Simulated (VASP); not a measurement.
**CoPdO2: convergence with the SCF solver and SCF threshold**

How sensitive are energy, pressure and forces of CoPdO2 to the SCF solver and SCF threshold? The series runs use PBEsol. The SCF solver tried: ALGO = Normal; ALGO = Fast; ALGO = VeryFast; ALGO = All; ALGO = Damped; AMIX = 0.1, BMIX = 0.01; AMIX = 0.8; IMIX = 1, AMIX = 0.2. The SCF threshold tried: EDIFF = 0.01; EDIFF = 0.001; EDIFF = 1E-04; EDIFF = 1E-05; EDIFF = 1E-06; EDIFF = 1E-08. The start is a computed cell from the Materials Project.

Calculated with VASP 6.6.1; PBEsol, spin-polarised from a ferromagnetic start (one magnetic atom a cell); plane waves and PAW (Co, Pd, O).

## Step 1: Starting point

Symmetry: R-3m, No. 166, trigonal system. The conventional cell has a = 2.863 Å, b = 2.863 Å, c = 17.873 Å, α = 90.00°, β = 90.00°, γ = 120.00°. Nearest to Co lie 6 O at 1.92 Å. Nearest to Pd lie 2 O at 2.01 Å. O has 3 Co at 1.92 Å and 1 Pd at 2.01 Å nearest. Farther neighbours and most contacts between anions are not listed.

## Step 2: SCF solver: ALGO = Normal

All solvers should reach one answer; they differ in cycles and robustness. PBEsol restores the gradient expansion of exchange and is tuned for the cells of solids.

The input, INCAR:

```
SYSTEM = CoPdO2
PREC = Accurate
ENCUT = 520
EDIFF = 1E-06
NELM = 100
ISMEAR = -1
SIGMA = 0.05
LREAL = .FALSE.
ALGO = Normal
GGA = PS
NBANDS = 25
ISPIN = 2
MAGMOM = 2 0 0 0
LASPH = .TRUE.
LMAXMIX = 4
LORBIT = 11
LWAVE = .FALSE.
LCHARG = .FALSE.
KPAR = 4
ISIF = 2
```

The input, POSCAR:

```
CoPdO2
1.0
    1.4316899074      2.4797596602      0.0000000000
   -1.4316899074      2.4797596602      0.0000000000
    0.0000000000     -1.6531731068      5.9577715763
Co Pd O
1 1 2
Direct
    0.5000000000      0.5000000000      0.5000000000
    0.0000000000      0.0000000000      0.0000000000
    0.8875240000      0.8875240000      0.6625720000
    0.1124760000      0.1124760000      0.3374280000
```

The input, KPOINTS:

```
Automatic mesh
0
Gamma
9 9 9
0 0 0
```

The projector-augmented-wave data sets are Co, Pd and O (PBE family, release 64).

The run is started by

```bash
$ mpirun -np 4 vasp_std
```

The program printed:

```text
[banner, memory and clock lines left out]
running    4 mpi-ranks, on    1 nodes
 distrk:  each k-point on    1 cores,    4 groups
 distr:  one band on    1 cores,    1 groups

 POSCAR found type information on POSCAR CoPdO
 POSCAR found :  3 types and       4 ions
|                                                                             |
|               ----> ADVICE to this user running VASP <----                  |
|                                                                             |
|     You enforced a specific xc type in the INCAR file but a different       |
|     [... a line on the potential file left out ...]
|     I HOPE YOU KNOW WHAT YOU ARE DOING!                                     |
|                                                                             |

 LDA part: xc-table for (Slater+PW92), standard interpolation
 POSCAR, INCAR and KPOINTS ok, starting setup
 FFT: planning ... GRIDC
 FFT: planning ... GRID_SOFT
 FFT: planning ... GRID
 WAVECAR not read
 entering main loop
       N       E                     dE             d eps       ncg     rms          rms(c)
DAV:   1     0.242464899403E+03    0.24246E+03   -0.14665E+04  8516   0.135E+03
DAV:   2    -0.142565896938E+02   -0.25672E+03   -0.22972E+03  9014   0.332E+02
DAV:   3    -0.329237890457E+02   -0.18667E+02   -0.18089E+02 10341   0.101E+02
DAV:   4    -0.332225253741E+02   -0.29874E+00   -0.29827E+00  9826   0.128E+01
DAV:   5    -0.332297358671E+02   -0.72105E-02   -0.72097E-02 10944   0.200E+00    0.291E+01
DAV:   6    -0.608912762435E+02   -0.27662E+02   -0.17925E+02 10688   0.150E+02    0.757E+01
DAV:   7    -0.338730872454E+02    0.27018E+02   -0.21597E+01 11603   0.742E+01    0.287E+01
DAV:   8    -0.281455394019E+02    0.57275E+01   -0.13629E+01 10896   0.105E+02    0.992E+00
DAV:   9    -0.280152561516E+02    0.13028E+00   -0.33577E+00 10579   0.151E+01    0.690E+00
DAV:  10    -0.277063390859E+02    0.30892E+00   -0.42554E-01 11864   0.109E+01    0.241E+00
DAV:  11    -0.277124322049E+02   -0.60931E-02   -0.11682E-01 10342   0.285E+00    0.118E+00
DAV:  12    -0.277131395295E+02   -0.70732E-03   -0.58759E-03 11583   0.855E-01    0.460E-01
DAV:  13    -0.277135876639E+02   -0.44813E-03   -0.15758E-03 11806   0.452E-01    0.148E-01
DAV:  14    -0.277135594704E+02    0.28194E-04   -0.29717E-04 12125   0.165E-01    0.797E-02
DAV:  15    -0.277135262390E+02    0.33231E-04   -0.12858E-04 12404   0.188E-01    0.329E-02
DAV:  16    -0.277135296835E+02   -0.34444E-05   -0.22938E-05 10617   0.395E-02    0.244E-02
DAV:  17    -0.277135250251E+02    0.46584E-05   -0.43009E-06 10239   0.406E-02    0.588E-03
DAV:  18    -0.277135248652E+02    0.15990E-06   -0.15768E-06  5679   0.135E-02
   1 F= -.27713525E+02 E0= -.27709145E+02  d E =-.875874E-02  mag=    -0.0000
```

Run time: 37 s. Hardware: 4 MPI ranks of Intel Xeon 6975P-C (Granite Rapids), shared host; peak memory 1.2 GiB; 2.3 min of CPU time.

Lines that name or quote the potential files are left out of all logs, and their timing lines are given in words.

From OUTCAR (step 2):

```text
ion  position               nearest neighbor table
   1  0.500  0.500  0.500-   3 1.92   4 1.92   4 1.92   4 1.92   3 1.92   3 1.92
   2  0.000  0.000  0.000-   3 2.01   4 2.01
   3  0.888  0.888  0.663-   1 1.92   1 1.92   1 1.92   2 2.01
   4  0.112  0.112  0.337-   1 1.92   1 1.92   1 1.92   2 2.01

  LATTYP: Found a trigonal (rhomboedric) cell.
 ALAT       =     6.1828814865
 COS(alpha) =     0.8927626487

 Subroutine GETGRP returns: Found 12 space group operations
 (whereof 12 operations were pure point group operations)

The static configuration has the point symmetry D_3d.

 Found     85 irreducible k-points:

   k-points           NKPTS =     85   k-points in BZ     NKDIM =     85   number of bands    NBANDS=     25

   dimension x,y,z NGX =    24 NGY =   24 NGZ =   48
   dimension x,y,z NGXF=    48 NGYF=   48 NGZF=   96

   ENCUT  =  520.0 eV  38.22 Ry    6.18 a.u.   5.32  5.32 11.50*2*pi/ulx,y,z

   NELECT =      31.0000    total number of electrons

 k-points in reciprocal lattice and weights: Automatic mesh
   0.00000000  0.00000000  0.00000000       0.001
   0.11111111  0.00000000 -0.00000000       0.008
   0.22222222 -0.00000000 -0.00000000       0.008
   0.33333333 -0.00000000 -0.00000000       0.008
   0.44444444 -0.00000000 -0.00000000       0.008
   0.11111111  0.11111111 -0.00000000       0.008
   0.22222222  0.11111111 -0.00000000       0.016
   0.33333333  0.11111111 -0.00000000       0.016
   0.44444444  0.11111111 -0.00000000       0.016
[...]
0.00000000  0.00000000  0.44444444       0.003
   0.11111111  0.00000000  0.44444444       0.008

 average (electrostatic) potential at core
       1 -81.3324       2 -73.1428       3 -69.1355       4 -69.1355

 E-fermi :   7.4125

 spin component 1
 k-point     1 :       0.0000    0.0000    0.0000
  band No.  band energies     occupation
    ...
     12       5.6824      1.00000
     13       5.6824      1.00000
     14       5.9244      1.00000
     15       5.9244      1.00000
     16       6.4209      1.00000
     17       9.3377      0.00000
     18       9.3377      0.00000
     19      10.1096      0.00000
     20      13.5740      0.00000
     21      16.4250      0.00000
    ...

 k-point     2 :       0.1111    0.0000   -0.0000
  band No.  band energies     occupation
    ...
     12       5.4917      1.00000
     13       5.6750      1.00000
     14       6.0664      1.00000
     15       6.2388      1.00000
     16       6.4695      1.00000
     17       9.0449      0.00000
     18       9.2326      0.00000
     19      10.3136      0.00000
     20      14.1649      0.00000
     21      16.7544      0.00000
    ...

 k-point     3 :       0.2222   -0.0000   -0.0000
  band No.  band energies     occupation
    ...
     12       5.6038      1.00000
     13       5.6779      1.00000
     14       6.1898      1.00000
     15       6.6200      1.00000
     16       6.6482      1.00000
     17       8.5768      0.00000
     18       9.0187      0.00000
     19      10.6424      0.00000
     20      15.4758      0.00000
     21      17.5667      0.00000
    ...

 k-point     4 :       0.3333   -0.0000   -0.0000
  band No.  band energies     occupation
    ...
     12       5.7426      1.00000
     13       6.3374      1.00000
     14       6.4534      1.00000
     15       6.7171      1.00000
     16       6.8244      0.99999
     17       8.4304      0.00000
     18       8.9018      0.00000
     19      10.7770      0.00000
     20      16.8342      0.00000
     21      17.5010      0.00000
    ...

 k-point     5 :       0.4444   -0.0000   -0.0000
  band No.  band energies     occupation
    ...
     11       5.8630      1.00000
     12       5.9447      1.00000
     13       6.4850      1.00000
     14       6.6597      1.00000
     15       6.8684      0.99998
     16       7.8007      0.00042
     17       8.5323      0.00000
     18       8.9070      0.00000
     19      10.7312      0.00000
     20      15.7058      0.00000
    ...

 k-point     6 :       0.1111    0.1111   -0.0000
  band No.  band energies     occupation
    ...
     12       5.4930      1.00000
     13       5.7227      1.00000
     14       6.1418      1.00000
     15       6.1569      1.00000
     16       6.5107      1.00000
     17       8.9809      0.00000
     18       9.2605      0.00000
     19      10.3635      0.00000
     20      14.1259      0.00000
     21      16.7566      0.00000
    ...

  Total       -2.6066879     -2.6066879     -3.0448177      0.0000000     -0.0000000      0.0000000
  in kB      -98.7250194    -98.7250194   -115.3186316      0.0000000     -0.0000000      0.0000000
  external PRESSURE =    -104.2562235 kB  Pullay stress =       0.0000000 kB

  energy-cutoff  :      520.00
  volume of cell :       42.30
      direct lattice vectors                 reciprocal lattice vectors
     1.431689907  2.479759660  0.000000000     0.349237637  0.201632444  0.055949331
    -1.431689907  2.479759660  0.000000000    -0.349237637  0.201632444  0.055949331
     0.000000000 -1.653173107  5.957771576     0.000000000  0.000000000  0.167847993

 POSITION                                       TOTAL-FORCE (eV/Angst)
 -----------------------------------------------------------------------------------
      0.00000      1.65317      2.97889        -0.000000     -0.000000      0.000000
      0.00000      0.00000      0.00000         0.000000     -0.000000      0.000000
      0.00000      3.30635      3.94745         0.000000     -0.000000     -0.208387
      0.00000      0.00000      2.01032         0.000000      0.000000      0.208387
 -----------------------------------------------------------------------------------
    total drift:                               -0.000000      0.000000     -0.000000

  FREE ENERGIE OF THE ION-ELECTRON SYSTEM (eV)
  ---------------------------------------------------
  free  energy   TOTEN  =       -27.7135248652 eV

  energy  without entropy=      -27.7047661269  energy(sigma->0) =      -27.70914550

 total charge
# of ion       s       p       d       tot
------------------------------------------
    1        0.422   0.639   7.317   8.378
    2        0.457   0.449   8.433   9.339
    3        1.555   3.404   0.000   4.959
    4        1.555   3.404   0.000   4.959
--------------------------------------------------
tot          3.989   7.896  15.750  27.635

 magnetization (x)
# of ion       s       p       d       tot
------------------------------------------
    1        0.000   0.000   0.000   0.000
    2       -0.000   0.000   0.000   0.000
    3        0.000  -0.000   0.000  -0.000
    4        0.000  -0.000   0.000  -0.000
--------------------------------------------------
tot          0.000  -0.000   0.000   0.000

[... 4 further parts left out ...]
```

The moments of the start collapse, so the state is non-magnetic; other starts or orders were not tried. The PAW data sets were made with PBE, which is usual practice but a small mismatch for other functionals. Oxides and halides of Co are often magnetic insulators, and a metal at this level, without U or exact exchange, may be an artefact.

This step gave:

```
electronic steps        : 18
electrons               : 31
bands                   : 25
irreducible k points    : 85
symmetry operations     : 12
free energy (TOTEN)     : -27.71 eV
energy at zero smearing : -27.71 eV
Fermi energy            : 7.412 eV
pressure                : -10.43 GPa
metallic                : yes
```

The spin moment in the PAW sphere vanishes on all atoms.

The series starts at -6.9273 eV an atom and -10.43 GPa, after 18 cycles in 37 s.

## Step 3: SCF solver: ALGO = Fast

INCAR: that of step 2 with these lines changed.

```diff
@@ -8,3 +8,3 @@
 LREAL = .FALSE.
-ALGO = Normal
+ALGO = Fast
 GGA = PS
```

POSCAR is that of step 2.

KPOINTS is that of step 2.

The run is started by

```bash
$ mpirun -np 4 vasp_std
```

The program printed:

```text
[banner, memory and clock lines left out]
running    4 mpi-ranks, on    1 nodes
[...]
[... a notice as in an earlier step ...]

 LDA part: xc-table for (Slater+PW92), standard interpolation
 POSCAR, INCAR and KPOINTS ok, starting setup
[...]
entering main loop
       N       E                     dE             d eps       ncg     rms          rms(c)
[... 5 cycles as in an earlier step ...]
RMM:   6    -0.612951851538E+02   -0.28065E+02   -0.72618E+01 11142   0.776E+01    0.832E+01
RMM:   7    -0.354540953639E+02    0.25841E+02   -0.97506E+00  9232   0.299E+01    0.317E+01
RMM:   8    -0.280967744360E+02    0.73573E+01   -0.82604E+00  8969   0.220E+01    0.112E+01
RMM:   9    -0.278837293853E+02    0.21305E+00   -0.57723E-01  9961   0.537E+00    0.637E+00
[...]
RMM:  16    -0.277135270028E+02   -0.53254E-05   -0.29333E-05 11064   0.348E-02    0.407E-02
RMM:  17    -0.277135259796E+02    0.10232E-05   -0.72888E-06  9652   0.182E-02    0.260E-02
RMM:  18    -0.277135254966E+02    0.48299E-06   -0.20545E-06  7063   0.874E-03
   1 F= -.27713525E+02 E0= -.27709144E+02  d E =-.876244E-02  mag=    -0.0001
```

Wall time 40 s (4 MPI ranks); peak memory 1.2 GiB.

Parts of OUTCAR (step 3):

```text
  Total       -2.6311064     -2.6311064     -3.0769038      0.0000000     -0.0000000      0.0000000
  in kB      -99.6498393    -99.6498393   -116.5338518      0.0000000     -0.0000000      0.0000000
  external PRESSURE =    -105.2778434 kB  Pullay stress =       0.0000000 kB

 POSITION                                       TOTAL-FORCE (eV/Angst)
 -----------------------------------------------------------------------------------
      0.00000      1.65317      2.97889         0.000000     -0.000000      0.000000
      0.00000      0.00000      0.00000        -0.000000     -0.000000      0.000000
      0.00000      3.30635      3.94745        -0.000000      0.000000     -0.208415
      0.00000      0.00000      2.01032        -0.000000     -0.000000      0.208415
 -----------------------------------------------------------------------------------
    total drift:                               -0.000000      0.000000     -0.000000

  FREE ENERGIE OF THE ION-ELECTRON SYSTEM (eV)
  ---------------------------------------------------
  free  energy   TOTEN  =       -27.7135254966 eV

  energy  without entropy=      -27.7047630541  energy(sigma->0) =      -27.70914428

 magnetization (x)
# of ion       s       p       d       tot
------------------------------------------
    1       -0.000  -0.000   0.000   0.000
    2        0.000   0.000  -0.000  -0.000
    3       -0.000   0.000   0.000   0.000
    4       -0.000   0.000   0.000   0.000
--------------------------------------------------
tot          0.000   0.000  -0.000   0.000

[... 2 parts as in an earlier step ...]

[... 1 further part left out ...]
[key lines of the parts left out:]
E-fermi :   7.4130
```

Against the first of the series the energy stays within 0.01 meV an atom; the pressure moves by -0.10 GPa, after 18 cycles in 40 s.

## Step 4: SCF solver: ALGO = VeryFast

INCAR: that of step 3 with these lines changed.

```diff
@@ -8,3 +8,3 @@
 LREAL = .FALSE.
-ALGO = Fast
+ALGO = VeryFast
 GGA = PS
```

POSCAR is that of step 3.

KPOINTS is that of step 3.

The run is started by

```bash
$ mpirun -np 4 vasp_std
```

The program printed:

```text
[... set-up lines as in an earlier step ...]
 entering main loop
       N       E                     dE             d eps       ncg     rms          rms(c)
RMM:   1     0.266423407286E+03    0.26642E+03   -0.11203E+04  4250   0.115E+03
RMM:   2     0.450704394576E+02   -0.22135E+03   -0.24793E+03  4250   0.291E+02
RMM:   3    -0.987642466261E+01   -0.54947E+02   -0.45586E+02  4250   0.129E+02
RMM:   4    -0.269345449170E+02   -0.17058E+02   -0.10748E+02  4250   0.102E+02
[...]
RMM:  22    -0.277135281240E+02   -0.15424E-04   -0.62478E-05 11444   0.537E-02    0.361E-02
RMM:  23    -0.277135236847E+02    0.44392E-05   -0.15550E-05 10148   0.326E-02    0.160E-02
RMM:  24    -0.277135246254E+02   -0.94070E-06   -0.57692E-06  9124   0.143E-02
   1 F= -.27713525E+02 E0= -.27709145E+02  d E =-.875873E-02  mag=    -0.0002
```

Wall time 50 s (4 MPI ranks); peak memory 1.2 GiB.

OUTCAR, selected parts (step 4):

```text
  Total       -2.6004391     -2.6004391     -3.0366986      0.0000000     -0.0000000      0.0000000
  in kB      -98.4883506    -98.4883505   -115.0111290      0.0000000     -0.0000000      0.0000000
  external PRESSURE =    -103.9959434 kB  Pullay stress =       0.0000000 kB

 POSITION                                       TOTAL-FORCE (eV/Angst)
 -----------------------------------------------------------------------------------
      0.00000      1.65317      2.97889        -0.000000      0.000000      0.000000
      0.00000      0.00000      0.00000         0.000000      0.000000      0.000000
      0.00000      3.30635      3.94745         0.000000     -0.000000     -0.208279
      0.00000      0.00000      2.01032         0.000000      0.000000      0.208279
 -----------------------------------------------------------------------------------
    total drift:                               -0.000000      0.000000     -0.000000

  FREE ENERGIE OF THE ION-ELECTRON SYSTEM (eV)
  ---------------------------------------------------
  free  energy   TOTEN  =       -27.7135246254 eV

  energy  without entropy=      -27.7047658978  energy(sigma->0) =      -27.70914526

 magnetization (x)
# of ion       s       p       d       tot
------------------------------------------
    1        0.000  -0.000   0.000   0.000
    2        0.000   0.000   0.000   0.000
    3        0.000  -0.000   0.000  -0.000
    4        0.000  -0.000   0.000  -0.000
--------------------------------------------------
tot          0.000  -0.000   0.000   0.000

[... 2 parts as in an earlier step ...]

[... 1 further part left out ...]
[key lines of the parts left out:]
E-fermi :   7.4124
```

Against the first of the series the energy stays within 0.01 meV an atom; the pressure moves by +0.03 GPa, after 24 cycles in 50 s.

(Continued in part 2 of 4.)

[Lines on the potential files, build, host, timing and source positions are cut from VASP's logs without a mark.]

[Logs are printed without paths, hosts, clocks, repeated set-up lines and the standing remarks that a program may print on its own settings, such as how far it seeks lower states.]

[Hosts, paths, dates, database ids (printed as entryN), source tags and the programs' standing remarks are cut or masked in the printed files.]

[A measured line is paired with the nearest computed mode of its activity, which favours agreement.]

[In band tables of VASP the shares of atoms and orbitals are scaled to a sum of 1 inside the atoms' spheres.]
